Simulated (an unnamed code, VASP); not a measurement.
## GeSe in two plane-wave programs

Aim: how closely do two programs agree when they are given the same cell, functional and k mesh? Of the first pair: The structure shown is the start of the unnamed-code relaxation below; VASP solves that cell, so the two are compared at the walk's first step.

Main program and level: unnamed code; plane waves, with VASP 6.6.1 beside it; PBE with D3(BJ).

**1. The structure**

The structure is orthorhombic, space group Pnma (No. 62). The conventional cell has a = 10.799 Å, b = 3.841 Å, c = 4.356 Å, α = 90.00°, β = 90.00°, γ = 90.00°. Ge has 3 Se at 2.56 to 2.58 Å nearest. Nearest to Se lie 3 Ge at 2.56 to 2.58 Å. Farther neighbours and most contacts between anions are not listed.

**2. The unnamed code: relaxation, PBE with D3(BJ)**

The unnamed code runs on its PAW soft_1 files.

The two programs are compared at the cell with which this relaxation starts, whose forces are those of its first step.

File input.yaml:

```yaml
crystal:
  lattice:
    - [10.7985311142, 0.0, 0.0]
    - [0.0, 3.8410726042, 0.0]
    - [0.0, 0.0, 4.355773989]
  atoms:
    - { symbol: Ge, position: [0.1224588589, 0.75, 0.8891513402] }
    - { symbol: Ge, position: [0.6224588589, 0.75, 0.6108486598] }
    - { symbol: Ge, position: [0.3775411411, 0.25, 0.3891513402] }
    - { symbol: Ge, position: [0.8775411411, 0.25, 0.1108486598] }
    - { symbol: Se, position: [0.8554475996, 0.75, 0.50198955] }
    - { symbol: Se, position: [0.3554475996, 0.75, -0.00198955] }
    - { symbol: Se, position: [0.6445524004, 0.25, 1.00198955] }
    - { symbol: Se, position: [0.1445524004, 0.25, 0.49801045] }
kpoints:
  mp_grid: { grid: [4, 8, 8] }
hamiltonian:
  xc: pbe
  dispersion: d3bj
  pseudopotentials: { kind: paw, paw: { folder: soft_1 } }
scf:
  occupations: { method: gaussian, width: 0.02 }
output:
  forces: true
  stress: true
  eigenvalues: true
relax:
  adjacent_minimum: "off"
  f_tol: 0.001
  max_steps: 60
  cell: { stress_tol: 0.01, fix: [volume] }
```

Started as:

```
$ dft run input.yaml --threads 4 --pin off --max-ram 16384MiB --backend cpu --events-out ev --progress --plain --runs-dir out
```

Numbers of over 12 decimals in the logs are rounded to 6 here.

The program printed:

```text
Engine: dft, aarch64-unknown-linux-gnu
Pseudopotentials: kind: paw
Pseudopotential: Ge, paw, valence charge 14, recommended cutoff 420 eV (normal), soft_1/Ge.paw
Pseudopotential: Se, paw, valence charge 16, recommended cutoff 420 eV (normal), soft_1/Se.paw
Functional definition: PBE
  parameter kappa = 0.804
  parameter beta = 0.066725
  exchange = pbe_x(kappa = kappa, mu = beta*pi^2/3)
  correlation = pbe_c(beta = beta)
Crystal: 8 atoms, lattice volume = 180.669 Å³
Basis set: ecut = 420 eV, 3551 PW (Γ), exchange–correlation on 150×54×60 points (8 copies of the dense FFT grid, shifted against one another)
Bands: 72, of which v1, the nominal top of the filled ones, is band 60 counted from 1 (59 counted from 0)
Symmetry: 8 space group operations
Space group: Pnma (ITA 62), of the structure as read, at distance tolerance 5.7e-5 Å
k-points: 75 of 256
Non-local potential: Ge, projectors of the file, l = 0: 2, l = 1: 2, l = 2: 3, l = 3: 1
Non-local potential: Se, projectors of the file, l = 0: 2, l = 1: 2, l = 2: 3, l = 3: 1
PAW form: soft (Blöchl's): semilocal exchange-correlation on the pseudo side does not see the compensation charge
PAW one-centre angular grid: Ge, 590 points (default); XC on 64 Gauss nodes
PAW one-centre angular grid: Se, 590 points (default); XC on 64 Gauss nodes
Initial density: superposition of atomic densities (chi_scale 0.1, normalization cell, long waves kept (reshape's long-wave potential 0.02 eV rms))
Initial wavefunctions: pseudopotential atomic-orbital guess
Functional: x = pbe(κ = 0.804, μ = 0.219515), c = pbe(β = 0.066725)
SCF iter   1: F=—  HF=-39061.899625 eV  |F-HF|=—  |Δ(HF+E_count)|=         —  Δρ=3.71e-2  dr2=3.38e0  ethr=3.10e-3  ⟨swp⟩=6.2  Hψ=17661  notcnv=0
preconditioner: auto → Resta (q_TF=auto, 2.548 Å⁻¹)  ε∞=4.6  [insulator: Δε(μ)=0.320 eV  Ē_g=9.154 eV  σ=0.020 eV  W_gap=1.00  n_scr=56 (ndim 8)  ℏωp=17.5 eV  f_vac=0.000  D(μ)=0.00/eV (n_scr^D=0)  ε∞_Penn≈4.6]
SCF iter   2: F=—  HF=-39061.172641 eV  |F-HF|=—  |Δ(HF+E_count)|=   7.27e-1  Δρ=1.93e-2  dr2=9.46e-1  ethr=2.82e-3  ⟨swp⟩=2.0  Hψ=6694  notcnv=0  defer=431
SCF iter   3: F=—  HF=-39060.928990 eV  |F-HF|=—  |Δ(HF+E_count)|=   2.44e-1  Δρ=3.77e-3  dr2=3.49e-2  ethr=7.88e-4  ⟨swp⟩=3.7  Hψ=8590  notcnv=0  defer=431
SCF iter   4: F=—  HF=-39060.904594 eV  |F-HF|=—  |Δ(HF+E_count)|=   2.44e-2  Δρ=1.67e-3  dr2=5.05e-3  ethr=2.91e-5  ⟨swp⟩=3.0  Hψ=8943  notcnv=0  defer=431
SCF iter   5: F=—  HF=-39060.906591 eV  |F-HF|=—  |Δ(HF+E_count)|=   2.00e-3  Δρ=3.08e-4  dr2=2.22e-4  ethr=4.21e-6  ⟨swp⟩=3.0  Hψ=8438  notcnv=0  defer=431
SCF iter   6: F=—  HF=-39060.906693 eV  |F-HF|=—  |Δ(HF+E_count)|=   1.01e-4  Δρ=1.15e-4  dr2=2.27e-5  ethr=1.85e-7  ⟨swp⟩=2.0  Hψ=9469  notcnv=0  defer=431
SCF iter   7: F=—  HF=-39060.906692 eV  |F-HF|=—  |Δ(HF+E_count)|=   5.98e-8  Δρ=3.63e-5  dr2=2.58e-6  ethr=1.89e-8  ⟨swp⟩=2.0  Hψ=9895  notcnv=0  defer=431
SCF iter   8: F=—  HF=-39060.906694 eV  |F-HF|=—  |Δ(HF+E_count)|=   1.81e-6  Δρ=1.05e-5  dr2=1.72e-7  ethr=2.15e-9  ⟨swp⟩=2.0  Hψ=9469  notcnv=0  defer=431
SCF iter   9: F=-39060.906695 eV  HF=-39060.906695 eV  |F-HF|=6.28e-9  |Δ(HF+E_count)|=   2.57e-7  Δρ=1.77e-6  dr2=5.41e-9  ethr=8.33e-11  ⟨swp⟩=10.0  Hψ=21877  notcnv=0
[...]
SCF iter   8: F=-39060.910264 eV  HF=-39060.910264 eV  |F-HF|=0.00e0  |Δ(HF+E_count)|=  7.28e-12  Δρ=9.41e-10  dr2=1.33e-15  ethr=1.00e-12  ⟨swp⟩=1.0  Hψ=5400  notcnv=0
iter 9 did not close the SCF: its close was put off for the readings that it lacked (scf_convergence_deferred on its scf_iter line)
SCF iter   9: F=-39060.910264 eV  HF=-39060.910264 eV  |F-HF|=1.46e-11  |Δ(HF+E_count)|=    0.00e0  Δρ=1.47e-10  dr2=2.60e-17  ethr=1.00e-12  ⟨swp⟩=1.0  Hψ=5400  notcnv=0
SCF iter  10: F=-39060.910264 eV  HF=-39060.910264 eV  |F-HF|=7.28e-12  |Δ(HF+E_count)|=  7.28e-12  Δρ=3.40e-11  dr2=1.61e-18  ethr=1.00e-12  ⟨swp⟩=1.1  Hψ=11105  notcnv=0
WARN: dispersion: an atom stands within reach of a switch of its C6 between two reference coordination numbers of its element: through that C6 alone, e_disp changes by 0.025 eV or more while the distances to its neighbours run over a stretch of 0.05 Å that contains this geometry (sites counted from 0 in the run's list of atoms or, in a supercell that it derives, in that cell's: here a list of 8) — site 0 (Ge): coordination number 3.427 (about 3.19 to 3.66 with every neighbour 0.05 Å farther or nearer), switch near 3.408 between the references 3.897 (weight 0.54) and 2.919 (weight 0.46), e_disp changing by some 0.04 eV; [rest of the remark cut]
SCF 7 converged in 10 iterations: F = -39060.910264 eV  dr2 = 1.61e-18
relax step   7: F+E_penalty+E_count = -39060.91026410 eV  Δ(F+E_penalty+E_count) = -9.573e-7 eV  max|allowed force component| = 8.499e-4 eV/Å  Δτ_max = 0.0000 Å  P = +2.703 GPa  Ω = 180.669 Å³  fix = [volume]  reactions: volume +2.703 GPa  stress off target by 3.03e-3 GPa on what of the cell is left free  SCF on the basis re-selected at this cell (its energy is not comparable with the rows above)  (10 SCF iters)
basis re-selected at this cell: Δ(F+E_penalty+E_count) = -9.573e-7 eV, ΔP = -0.001 GPa vs the last step (what re-selecting the basis moved, of the pressure what is left beyond the Pulay correction that the steps carried, after the strain that the cell walked since its last selection, with what the two solves' SCF thresholds leave and, on support functions, any second-order correction that the steps lacked; it is no m [...]
SCF converged after 10 iterations
Free energy (F): -39060.910264 eV
Harris-Foulkes:  -39060.910264 eV  (|F-HF|=7.28e-12)
Internal energy: -39060.910264 eV  (E = F + TS)
E sigma→0 (E₀):  -39060.910264 eV
Fermi energy:    8.990155 eV
--- Per-component energies (eV) ---
  E_band       = -2080.623747
  E_kinetic    = 808.126328
  E_local      = -18591.102255  (includes V_loc(G=0)·N_el)
  E_nonlocal   = -566.096398
  E_hartree    = 9383.120312
  E_xc         = -629.368220
  E_vxc        = -623.650697  (∫ρ·V_xc dr)
  E_paw        = -16548.676674  (= ΣΔE_a)
  E_vpaw       = -1874.139936  (= ΣTr[D̂ρ^β])
  E_aug_tail   = -0.001412  (compensation charges beyond the density's cutoff)
  E_ewald      = -12914.038922
  E_disp       = -2.873023  (pairwise vdW)
  E_smearing   = -0.000000  (= −TS)
  E_closure    = -0.000000  (closes the sum)
  Σ components = -39060.910264   (vs F -39060.910264, Δ=0.00e0)
--- Forces (eV/Å), atoms counted from 1 ---
  atom   1  Ge    -0.00056241     0.00000000     0.00084986
  atom   2  Ge    -0.00056241    -0.00000000    -0.00084986
  atom   3  Ge     0.00056241     0.00000000     0.00084986
  atom   4  Ge     0.00056241    -0.00000000    -0.00084986
  atom   5  Se     0.00048566     0.00000000     0.00045810
  atom   6  Se     0.00048566    -0.00000000    -0.00045810
  atom   7  Se    -0.00048566     0.00000000     0.00045810
  atom   8  Se    -0.00048566    -0.00000000    -0.00045810
  max |Σ_I F_I| component: 2.17e-19 eV/Å
--- Stress (GPa, compression-positive) ---
        2.699778      -0.000000      -0.000000
       -0.000000       2.703515      -0.000000
       -0.000000      -0.000000       2.705118
  P = ⅓ Tr σ = 2.7028 GPa (27.028 kbar)
--- Band table (eV; the first three rows and the last of 75) ---
  k-point 0: bands = [... 56 lower, 7.2124, 7.5177, 7.7563, 8.4107, 9.2947, 11.3801, 11.3881, 11.3927, ... 8 higher]
  k-point 1: bands = [... 56 lower, 7.2228, 7.5337, 7.7935, 8.3892, 9.2989, 10.9927, 11.3942, 11.4978, ... 8 higher]
  k-point 2: bands = [... 56 lower, 7.2063, 7.5667, 8.2159, 8.4042, 9.5537, 10.1578, 10.7431, 11.0265, ... 8 higher]
  k-point 74: bands = [... 56 lower, 7.1185, 7.1185, 7.1185, 7.1185, 11.1915, 11.1915, 11.1915, 11.1915, ... 8 higher]
--- Relaxed structure (6 steps of the walk, 4 accepted, 1 SCFs on fresh bases) ---
  F+E_penalty+E_count = -39060.91026410 eV   max|allowed force component| = 8.499e-4 eV/Å   (the final SCF, on the basis selected at the relaxed cell)
  cell:  # Å, volume = 180.6685 Å³
    - [10.791938, 0, 0]
    - [0, 3.856642, 1.312031713399811e-19]
    - [0, 1.4878431622773959e-19, 4.340840]
  atoms:
    - { symbol: Ge, position: [0.121908, 0.75, 0.892388] }
    - { symbol: Ge, position: [0.621908, 0.75, 0.607612] }
    - { symbol: Ge, position: [0.378092, 0.25, 0.392388] }
    - { symbol: Ge, position: [0.878092, 0.25, 0.107612] }
    - { symbol: Se, position: [0.856169, 0.75, 0.501844] }
    - { symbol: Se, position: [0.356169, 0.75, -0.00184426] }
    - { symbol: Se, position: [0.643831, 0.25, 1.001844] }
    - { symbol: Se, position: [0.143831, 0.25, 0.498156] }
```

Run time: 1.9 min. Hardware: 4 threads of Arm Neoverse V2, shared host; peak memory 1.1 GiB.

The column dr2 measures how far the density is from self-consistency, as an energy; F and HF (Harris–Foulkes) agree once it is small.

**3. VASP: single point, PBE with D3(BJ), start cell, pair 1**

The same cell, functional, mesh and smearing now go to VASP, with its own data sets.

Lines of VASP's logs that name or quote its potential files are left out.

File INCAR:

```
SYSTEM = GeSe
PREC = Accurate
ENCUT = 410
EDIFF = 1E-06
NELM = 120
ISMEAR = 0
SIGMA = 0.02
LREAL = .FALSE.
ALGO = Normal
GGA = PE
IVDW = 12
NBANDS = 49
LORBIT = 11
LWAVE = .FALSE.
LCHARG = .FALSE.
ISIF = 2
LASPH = .TRUE.
GGA_COMPAT = .FALSE.
EFERMI = MIDGAP
KPAR = 2
```

File POSCAR:

```
GeSe
1.0
   10.7985310000      0.0000000000      0.0000000000
    0.0000000000      3.8410730000      0.0000000000
    0.0000000000      0.0000000000      4.3557740000
Ge Se
4 4
Direct
    0.1224588789      0.7499998047      0.8891512737
    0.6224588326      0.7499998047      0.6108487263
    0.3775411674      0.2499999349      0.3891512737
    0.8775411211      0.2499999349      0.1108487263
    0.8554476530      0.7499998047      0.5019895431
    0.3554476067      0.7499998047      0.9980104569
    0.6445523933      0.2499999349      0.0019895431
    0.1445524396      0.2499999349      0.4980104569
```

File KPOINTS:

```
Automatic mesh
0
Gamma
4 8 8
0 0 0
```

Potentials, in the order of the species: Ge_d and Se (PBE family, release 64).

Started as:

```
$ mpirun -np 2 vasp_std
```

The program printed:

```text
[banner, memory and clock lines left out]
running    2 mpi-ranks, on    1 nodes
 distrk:  each k-point on    1 cores,    2 groups
 distr:  one band on    1 cores,    1 groups

 POSCAR found type information on POSCAR GeSe
 POSCAR found :  2 types and       8 ions
 LDA part: xc-table for (Slater+PW92), standard interpolation
 POSCAR, INCAR and KPOINTS ok, starting setup
 FFT: planning ... GRIDC
 FFT: planning ... GRID_SOFT
 FFT: planning ... GRID
 WAVECAR not read
 entering main loop
       N       E                     dE             d eps       ncg     rms          rms(c)
DAV:   1     0.829958847462E+03    0.82996E+03   -0.32108E+04  9248   0.310E+03
DAV:   2     0.127779237473E+03   -0.70218E+03   -0.67409E+03  7350   0.859E+02
DAV:   3    -0.225784011143E+02   -0.15036E+03   -0.14370E+03  8623   0.209E+02
DAV:   4    -0.337574720428E+02   -0.11179E+02   -0.11016E+02  8769   0.643E+01
DAV:   5    -0.340940173978E+02   -0.33655E+00   -0.33560E+00  8603   0.116E+01    0.690E+00
DAV:   6    -0.337793538875E+02    0.31466E+00   -0.59501E-01 10246   0.425E+00    0.430E+00
DAV:   7    -0.337678540787E+02    0.11500E-01   -0.28677E-01  9326   0.201E+00    0.103E+00
DAV:   8    -0.337645514716E+02    0.33026E-02   -0.31814E-02  9737   0.134E+00    0.218E-01
DAV:   9    -0.337649844781E+02   -0.43301E-03   -0.41002E-03  8683   0.451E-01    0.772E-02
DAV:  10    -0.337650357961E+02   -0.51318E-04   -0.32636E-04  8605   0.917E-02    0.330E-02
DAV:  11    -0.337650645518E+02   -0.28756E-04   -0.49416E-05  9744   0.520E-02    0.103E-02
DAV:  12    -0.337650613018E+02    0.32499E-05   -0.98500E-06  8114   0.185E-02    0.327E-03
DAV:  13    -0.337650614844E+02   -0.18256E-06   -0.19493E-06  5807   0.747E-03
   1 F= -.36641941E+02 E0= -.36641941E+02  d E =-.112221-115
```

Hardware: 2 MPI ranks of Intel Xeon 6975P-C (Granite Rapids), shared host.

OUTCAR, selected parts (step 3):

```text
ion  position               nearest neighbor table
   1  0.122  0.750  0.889-   6 2.56   8 2.58   8 2.58
   2  0.622  0.750  0.611-   5 2.56   7 2.58   7 2.58
   3  0.378  0.250  0.389-   8 2.56   6 2.58   6 2.58
   4  0.878  0.250  0.111-   7 2.56   5 2.58   5 2.58
   5  0.855  0.750  0.502-   2 2.56   4 2.58   4 2.58
   6  0.355  0.750  0.998-   1 2.56   3 2.58   3 2.58
   7  0.645  0.250  0.002-   4 2.56   2 2.58   2 2.58
   8  0.145  0.250  0.498-   3 2.56   1 2.58   1 2.58

  LATTYP: Found a simple orthorhombic cell.
 ALAT       =     3.8410730000
 B/A-ratio  =     1.1339992757
 C/A-ratio  =     2.8113318856

 Subroutine GETGRP returns: Found  8 space group operations
 (whereof  2 operations were pure point group operations)

The static configuration has the point symmetry S_2 .
 The point group associated with its full space group is D_2h.

 Found     75 irreducible k-points:

   k-points           NKPTS =     75   k-points in BZ     NKDIM =     75   number of bands    NBANDS=     49

   dimension x,y,z NGX =    72 NGY =   28 NGZ =   30
   dimension x,y,z NGXF=   144 NGYF=   56 NGZF=   60

   ENCUT  =  410.0 eV  30.13 Ry    5.49 a.u.  17.83  6.34  7.19*2*pi/ulx,y,z

   NELECT =      80.0000    total number of electrons

 k-points in reciprocal lattice and weights: Automatic mesh
   0.00000000  0.00000000  0.00000000       0.004
   0.25000000  0.00000000  0.00000000       0.008
   0.50000000  0.00000000  0.00000000       0.004
   0.00000000  0.12500000  0.00000000       0.008
   0.25000000  0.12500000  0.00000000       0.016
   0.50000000  0.12500000  0.00000000       0.008
   0.00000000  0.25000000  0.00000000       0.008
   0.25000000  0.25000000  0.00000000       0.016
   0.50000000  0.25000000  0.00000000       0.008
[...]
0.25000000  0.50000000  0.50000000       0.008
   0.50000000  0.50000000  0.50000000       0.004

 average (electrostatic) potential at core
       1 -74.7125       2 -74.7125       3 -74.7126       4 -74.7125       5 -53.8190
       6 -53.8190       7 -53.8190       8 -53.8190

 E-fermi :   4.8916

 k-point     1 :       0.0000    0.0000    0.0000
  band No.  band energies     occupation
    ...
     36       2.6381      2.00000
     37       3.0985      2.00000
     38       3.4403      2.00000
     39       3.6629      2.00000
     40       4.3412      2.00000
     41       5.2129      0.00000
     42       7.2328      0.00000
     43       7.2340      0.00000
     44       7.2590      0.00000
     45       7.5917      0.00000
    ...

 k-point     2 :       0.2500    0.0000    0.0000
  band No.  band energies     occupation
    ...
     36       2.5165      2.00000
     37       2.8550      2.00000
     38       3.0087      2.00000
     39       3.8067      2.00000
     40       4.2828      2.00000
     41       5.9741      0.00000
     42       6.9625      0.00000
     43       7.0506      0.00000
     44       7.4275      0.00000
     45       7.7977      0.00000
    ...

 k-point     3 :       0.5000    0.0000    0.0000
  band No.  band energies     occupation
    ...
     36       2.3829      2.00000
     37       2.7746      2.00000
     38       2.7746      2.00000
     39       4.0785      2.00000
     40       4.0786      2.00000
     41       6.8869      0.00000
     42       6.8869      0.00000
     43       7.0211      0.00000
     44       7.0211      0.00000
     45       8.0862      0.00000
    ...

 Edisp (eV)   -2.87688

  Total       3.25511     3.29367     3.20281     0.00000    -0.00000     0.00000
  in kB      28.86647    29.20839    28.40268     0.00000    -0.00000     0.00000
  external pressure =       28.83 kB  Pullay stress =        0.00 kB

  energy-cutoff  :      410.00
  volume of cell :      180.67
      direct lattice vectors                 reciprocal lattice vectors
    10.798531000  0.000000000  0.000000000     0.092605189  0.000000000  0.000000000
     0.000000000  3.841073000  0.000000000     0.000000000  0.260343920  0.000000000
     0.000000000  0.000000000  4.355774000     0.000000000  0.000000000  0.229580323

 POSITION                                       TOTAL-FORCE (eV/Angst)
 -----------------------------------------------------------------------------------
      1.32238      2.88080      3.87294        -0.090077      0.000000      0.071312
      6.72164      2.88080      2.66072        -0.090077      0.000000     -0.071312
      4.07689      0.96027      1.69506         0.090077     -0.000000      0.071312
      9.47615      0.96027      0.48283         0.090077      0.000000     -0.071312
      9.23758      2.88080      2.18655         0.067989      0.000000      0.058945
      3.83831      2.88080      4.34711         0.067989      0.000000     -0.058945
      6.96022      0.96027      0.00867        -0.067989      0.000000      0.058945
      1.56095      0.96027      2.16922        -0.067989      0.000000     -0.058945
 -----------------------------------------------------------------------------------
    total drift:                               -0.001214      0.001806      0.000437

  FREE ENERGIE OF THE ION-ELECTRON SYSTEM (eV)
  ---------------------------------------------------
  free  energy   TOTEN  =       -36.6419414593 eV

  energy  without entropy=      -36.6419414593  energy(sigma->0) =      -36.64194146

 total charge
# of ion       s       p       d       tot
------------------------------------------
    1        1.312   0.810  10.027  12.149
    2        1.312   0.810  10.027  12.149
    3        1.312   0.810  10.027  12.149
    4        1.312   0.810  10.027  12.149
    5        1.475   2.319   0.036   3.830
    6        1.475   2.319   0.036   3.830
    7        1.475   2.319   0.036   3.830
    8        1.475   2.319   0.036   3.830
--------------------------------------------------
tot         11.149  12.515  40.252  63.916

[... 3 further parts left out ...]
```

The run ends at a pressure of 2.88 GPa, with forces up to 0.11 eV/Å.

**4. Side by side**

Known differences besides the potentials themselves: the data sets hold 120 valence electrons in the unnamed code (on its PAW soft_1 files) and 80 in VASP; the cutoff is 420 eV in the unnamed code and 410 eV in VASP. Total energies have different zeros and are not compared.

Forces (eV/Å; atoms numbered as in POSCAR):

```csv
atom,"unnamed code x, y, z","VASP x, y, z"
Ge1,"-0.077, 0.000, 0.058","-0.090, 0.000, 0.071"
Ge2,"-0.077, 0.000, -0.058","-0.090, 0.000, -0.071"
Ge3,"0.077, 0.000, 0.058","0.090, 0.000, 0.071"
Ge4,"0.077, 0.000, -0.058","0.090, 0.000, -0.071"
Se5,"0.059, 0.000, 0.048","0.068, 0.000, 0.059"
Se6,"0.059, 0.000, -0.048","0.068, 0.000, -0.059"
Se7,"-0.059, 0.000, 0.048","-0.068, 0.000, 0.059"
Se8,"-0.059, 0.000, -0.048","-0.068, 0.000, -0.059"
```

The forces differ by 9.6 meV/Å r.m.s., which is 16.1 % of the r.m.s. force of 0.060 eV/Å (both taken over all components).

**5. The unnamed code: relaxation, PBE with D3(BJ)**

This run makes the geometry at which the two programs are then compared.

The structure compared here is the end of the unnamed-code relaxation.

This is the run of step 2 again, met here at its other cell.

[end of part 1 of 2]

[Lines on the potential files, build, host, timing and source positions are cut from VASP's logs without a mark.]

[Logs are printed without paths, hosts, clocks, repeated set-up lines and the standing remarks that a program may print on its own settings, such as how far it seeks lower states.]

[Hosts, paths, dates, database ids (printed as entryN), source tags and the programs' standing remarks are cut or masked in the printed files.]

[VASP runs that did not converge can be left out without a line of their own.]
